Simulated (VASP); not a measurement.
# Mg2FeH6 (Fm-3m) in VASP: notebook, part 2 of 2

VASP 6.6.1. Earlier steps stand in the parts before.

### Step 5. Relaxation of cell and atoms, r2SCAN

This run uses another cell than the first one, of 7.38 Å³/atom.

Contents of POSCAR:

```
Mg2FeH6
1.0
    0.0000000000      3.2150000000      3.2150000000
    3.2150000000      0.0000000000      3.2150000000
    3.2150000000      3.2150000000      0.0000000000
Mg Fe H
2 1 6
Direct
    0.2500000000      0.2500000000      0.2500000000
    0.7500000000      0.7500000000      0.7500000000
    0.0000000000      0.0000000000      0.0000000000
    0.7580000000      0.2420000000      0.2420000000
    0.2420000000      0.7580000000      0.2420000000
    0.2420000000      0.7580000000      0.7580000000
    0.7580000000      0.2420000000      0.7580000000
    0.2420000000      0.2420000000      0.7580000000
    0.7580000000      0.7580000000      0.2420000000
```

Contents of INCAR.step1:

```
SYSTEM = Mg2FeH6
ALGO = Normal
EDIFF = 1E-4
ENCUT = 600
GGA = PE
ISMEAR = 0
LASPH = .TRUE.
LCHARG = .FALSE.
LREAL = .FALSE.
LWAVE = .TRUE.
NELM = 60
PREC = Accurate
SIGMA = 0.02
```

Contents of INCAR.step2:

```
SYSTEM = Mg2FeH6
ALGO = Normal
EDIFF = 1E-7
EDIFFG = -0.005
ENCUT = 600
IBRION = 2
ISIF = 3
ISMEAR = 0
ISTART = 1
LASPH = .TRUE.
LCHARG = .FALSE.
LMIXTAU = .TRUE.
LREAL = .FALSE.
LWAVE = .FALSE.
METAGGA = R2SCAN
NELM = 60
NSW = 100
PREC = Accurate
SIGMA = 0.02
```

Contents of KPOINTS:

```
k-points
0
G
  8 8 8
  0 0 0
```

Potentials or basis: VASP PAW PBE potentials, release 64 (Mg, Fe, H).

Launch:

```
> cat potpaw_PBE.64/Mg/POTCAR potpaw_PBE.64/Fe/POTCAR potpaw_PBE.64/H/POTCAR > POTCAR
> cp INCAR.step1 INCAR
> mpirun -np 1 vasp_std > vasp.out
> cp INCAR.step2 INCAR
> mpirun -np 1 vasp_std > vasp.out
```

OUTCAR:

```text
SYSTEM = Mg2FeH6
   EDIFF = 1E-7
   EDIFFG = -0.005
   ENCUT = 600
   IBRION = 2
   ISIF = 3
   ISMEAR = 0
   ISTART = 1
   LASPH = .TRUE.
   LREAL = .FALSE.
   METAGGA = R2SCAN
   NELM = 60
   NSW = 100
   PREC = Accurate

 ion  position               nearest neighbor table
   1  0.250  0.250  0.250-   3 2.78   3 2.78   3 2.78   3 2.78   2 3.21   2 3.21   2 3.21   2 3.21
                             2 3.21   2 3.21
   2  0.750  0.750  0.750-   3 2.78   3 2.78   3 2.78   3 2.78   1 3.21   1 3.21   1 3.21   1 3.21
                             1 3.21   1 3.21
   3  0.000  0.000  0.000-   4 1.56   5 1.56   6 1.56   7 1.56   8 1.56   9 1.56   2 2.78   2 2.78
                             1 2.78   2 2.78   2 2.78   1 2.78   1 2.78   1 2.78
   4  0.758  0.242  0.242-   3 1.56
   5  0.242  0.758  0.242-   3 1.56
   6  0.242  0.758  0.758-   3 1.56
   7  0.758  0.242  0.758-   3 1.56
   8  0.242  0.242  0.758-   3 1.56
   9  0.758  0.758  0.242-   3 1.56

  LATTYP: Found a face centered cubic cell.
[... 218 lines left out ...]
     11       7.7399      0.00000
     12       7.7399      0.00000
     13       7.7852      0.00000
     14       7.7852      0.00000
[... 562 lines left out ...]
--------------------------------------- Ionic step        5  -------------------------------------------

 number of electron      17.9999991 magnetization

 Free energy of the ion-electron system (eV)
  ---------------------------------------------------
  ext. energy  EPLUGINS =         0.00000000
  ---------------------------------------------------
  free energy    TOTEN  =       -46.27838596 eV

  energy without entropy =      -46.27838596  energy(sigma->0) =      -46.27838596

 E-fermi :   2.3745     XC(G=0): -10.7319

 val. band max:        2.2318852608   @ k =  -0.2500   0.5000   0.2500
 cond. band min:       4.6773560440   @ k =   0.5000   0.5000   0.0000
 fundamental gap:      2.4454707832
 Fermi energy:         2.3745409756

 k-point     1 :       0.0000    0.0000    0.0000
  band No.  band energies     occupation
      1      -7.6589      2.00000
      2      -0.9478      2.00000
      3      -0.9478      2.00000
      4      -0.0961      2.00000
      5      -0.0961      2.00000
      6      -0.0961      2.00000
      7       1.5019      2.00000
      8       1.5019      2.00000
      9       1.5019      2.00000
     10       8.1170      0.00000
     11       8.1170      0.00000
     12       8.1170      0.00000
     13       8.1478      0.00000
     14       8.1479      0.00000
[... 427 lines left out ...]
  FREE ENERGIE OF THE ION-ELECTRON SYSTEM (eV)
  ---------------------------------------------------
  free  energy   TOTEN  =       -46.2783859555 eV

  energy  without entropy=      -46.2783859555  energy(sigma->0) =      -46.27838596

 reached required accuracy - stopping structural energy minimisation
```

OUTCAR.step1:

```text
SYSTEM = Mg2FeH6
   EDIFF = 1E-4
   ENCUT = 600
   GGA = PE
   ISMEAR = 0
   LASPH = .TRUE.
   LREAL = .FALSE.
   NELM = 60
[... 657 lines left out ...]
      3.21500      4.87394      3.21500        -0.000000     -0.088423      0.000000
      3.21500      3.21500      1.55606        -0.000000      0.000000      0.088423
      3.21500      3.21500      4.87394        -0.000000      0.000000     -0.088423
 -----------------------------------------------------------------------------------
    total drift:                               -0.000000      0.000000     -0.000000

  FREE ENERGIE OF THE ION-ELECTRON SYSTEM (eV)
  ---------------------------------------------------
  free  energy   TOTEN  =       -34.1998212792 eV

  energy  without entropy=      -34.1998212792  energy(sigma->0) =      -34.19982128
```

OSZICAR.step1:

```text
N       E                     dE             d eps       ncg     rms          rms(c)
DAV:   1     0.724064220270E+02    0.72406E+02   -0.81141E+03   812   0.130E+03
DAV:   2    -0.303015288120E+02   -0.10271E+03   -0.92803E+02   820   0.231E+02
DAV:   3    -0.371660063181E+02   -0.68645E+01   -0.67936E+01  1100   0.736E+01
DAV:   4    -0.372827232913E+02   -0.11672E+00   -0.11665E+00   932   0.884E+00
DAV:   5    -0.372847132417E+02   -0.19900E-02   -0.19894E-02  1122   0.122E+00    0.178E+01
DAV:   6    -0.379616788358E+02   -0.67697E+00   -0.22108E+01   962   0.949E+01    0.138E+01
DAV:   7    -0.346785087199E+02    0.32832E+01   -0.12399E+01  1082   0.890E+01    0.586E+00
DAV:   8    -0.342171046063E+02    0.46140E+00   -0.11837E+00  1056   0.163E+01    0.142E+00
DAV:   9    -0.342048972557E+02    0.12207E-01   -0.19757E-01  1290   0.571E+00    0.110E+00
DAV:  10    -0.341996034057E+02    0.52939E-02   -0.20163E-02  1050   0.273E+00    0.176E-01
DAV:  11    -0.341999037001E+02   -0.30029E-03   -0.14110E-03  1276   0.576E-01    0.795E-02
DAV:  12    -0.341998212792E+02    0.82421E-04   -0.24112E-04   842   0.312E-01
   1 F= -.34199821E+02 E0= -.34199821E+02  d E =-.151809E-22
```

Wall time 16 min (1 thread of Intel Xeon 8259CL, shared host); peak memory 0.26 GiB.

What came out:

| Item | Value |
| --- | --- |
| Free energy | -46.2784 eV |
| Relaxed volume | 7.11 Å³/atom |
| Relaxed cell | a = 4.489 Å, b = 4.489 Å, c = 4.489 Å, α = 60.00°, β = 60.00°, γ = 60.00° |
| Space group after relaxing (to 0.1 Å) | Fm-3m (No. 225) |
| Energy gained by relaxing | 2.8 meV/atom |
| Ionic steps | 5 |
| Pressure after relaxing | 0.0 GPa |
| Band gap on the k mesh | 2.45 eV |

The path:
```
step  energy change (eV)  largest force (eV/Å)  pressure (GPa)  volume (Å³)
   1              0.0000                0.0572           -3.38        66.46
   2             -0.0192                0.1013           -0.76        64.97
   3             -0.0198                0.1311           -0.26        64.71
   4             -0.0239                0.0692           -0.15        64.36
   5             -0.0255                0.0008           -0.01        63.98
```

Final structure:
```xyz
9
Lattice="0.0000 3.1744 3.1744 3.1744 0.0000 3.1744 3.1744 3.1744 0.0000" Properties=species:S:1:pos:R:3 pbc="T T T"
Mg    1.5872    1.5872    1.5872
Mg    4.7616    4.7616    4.7616
Fe    0.0000    0.0000    0.0000
H     1.5462    3.1744    3.1744
H     3.1744    1.5462    3.1744
H     4.8025    3.1744    3.1744
H     3.1744    4.8025    3.1744
H     3.1744    3.1744    1.5462
H     3.1744    3.1744    4.8025
```

Levels at points of the mesh, in eV from the valence-band top:
| k point | band 5 | band 6 | band 7 | band 8 | band 9 | band 10 | band 11 | band 12 | band 13 | band 14 |
| --- | --- | --- | --- | --- | --- | --- | --- | --- | --- | --- |
| (0.00, 0.00, 0.00) | -2.33 | -2.33 | -0.73 | -0.73 | -0.73 | 5.89 | 5.89 | 5.89 | 5.92 | 5.92 |
| (0.50, 0.00, 0.00) | -1.98 | -1.98 | -0.46 | -0.26 | -0.26 | 4.06 | 4.06 | 4.72 | 5.83 | 8.24 |
| (0.50, 0.50, 0.00) | -3.73 | -2.76 | -1.30 | 0.00 | 0.00 | 2.45 | 4.35 | 6.85 | 8.87 | 10.16 |

Caveat: the PAW data sets were made with another functional, which shifts forces and pressure a little.

### Step 6. Overview

```csv
task,cell,cutoff (eV),gap on the mesh (eV),pressure (GPa),largest force (eV/Å)
single point,"a = 4.497 Å, angles 60.0°, 9 atoms, atomic positions A",520,2.44,-0.4,0.03
single point,"a = 4.541 Å, angles 60.0°, 9 atoms, atomic positions B",520,2.42,-2.8,0.03
single point,"a = 4.585 Å, angles 60.0°, 9 atoms, atomic positions C",520,2.39,-4.8,0.03
relaxation of cell and atoms,"relaxed from a = 4.547 Å, angles 60.0°, 9 atoms, atomic positions D",600,2.45,0.0,-
```

Alike in all rows: level r2SCAN; potentials or basis VASP PAW PBE potentials, release 64 (Mg, Fe, H); no spin polarisation; k mesh 8 × 8 × 8; smearing gaussian 0.02 eV.

Caveats: the PAW data sets were made with another functional, which shifts forces and pressure a little; the cell stands under tension (at least some runs).

Absolute energies hang on the potentials; compare differences alone.
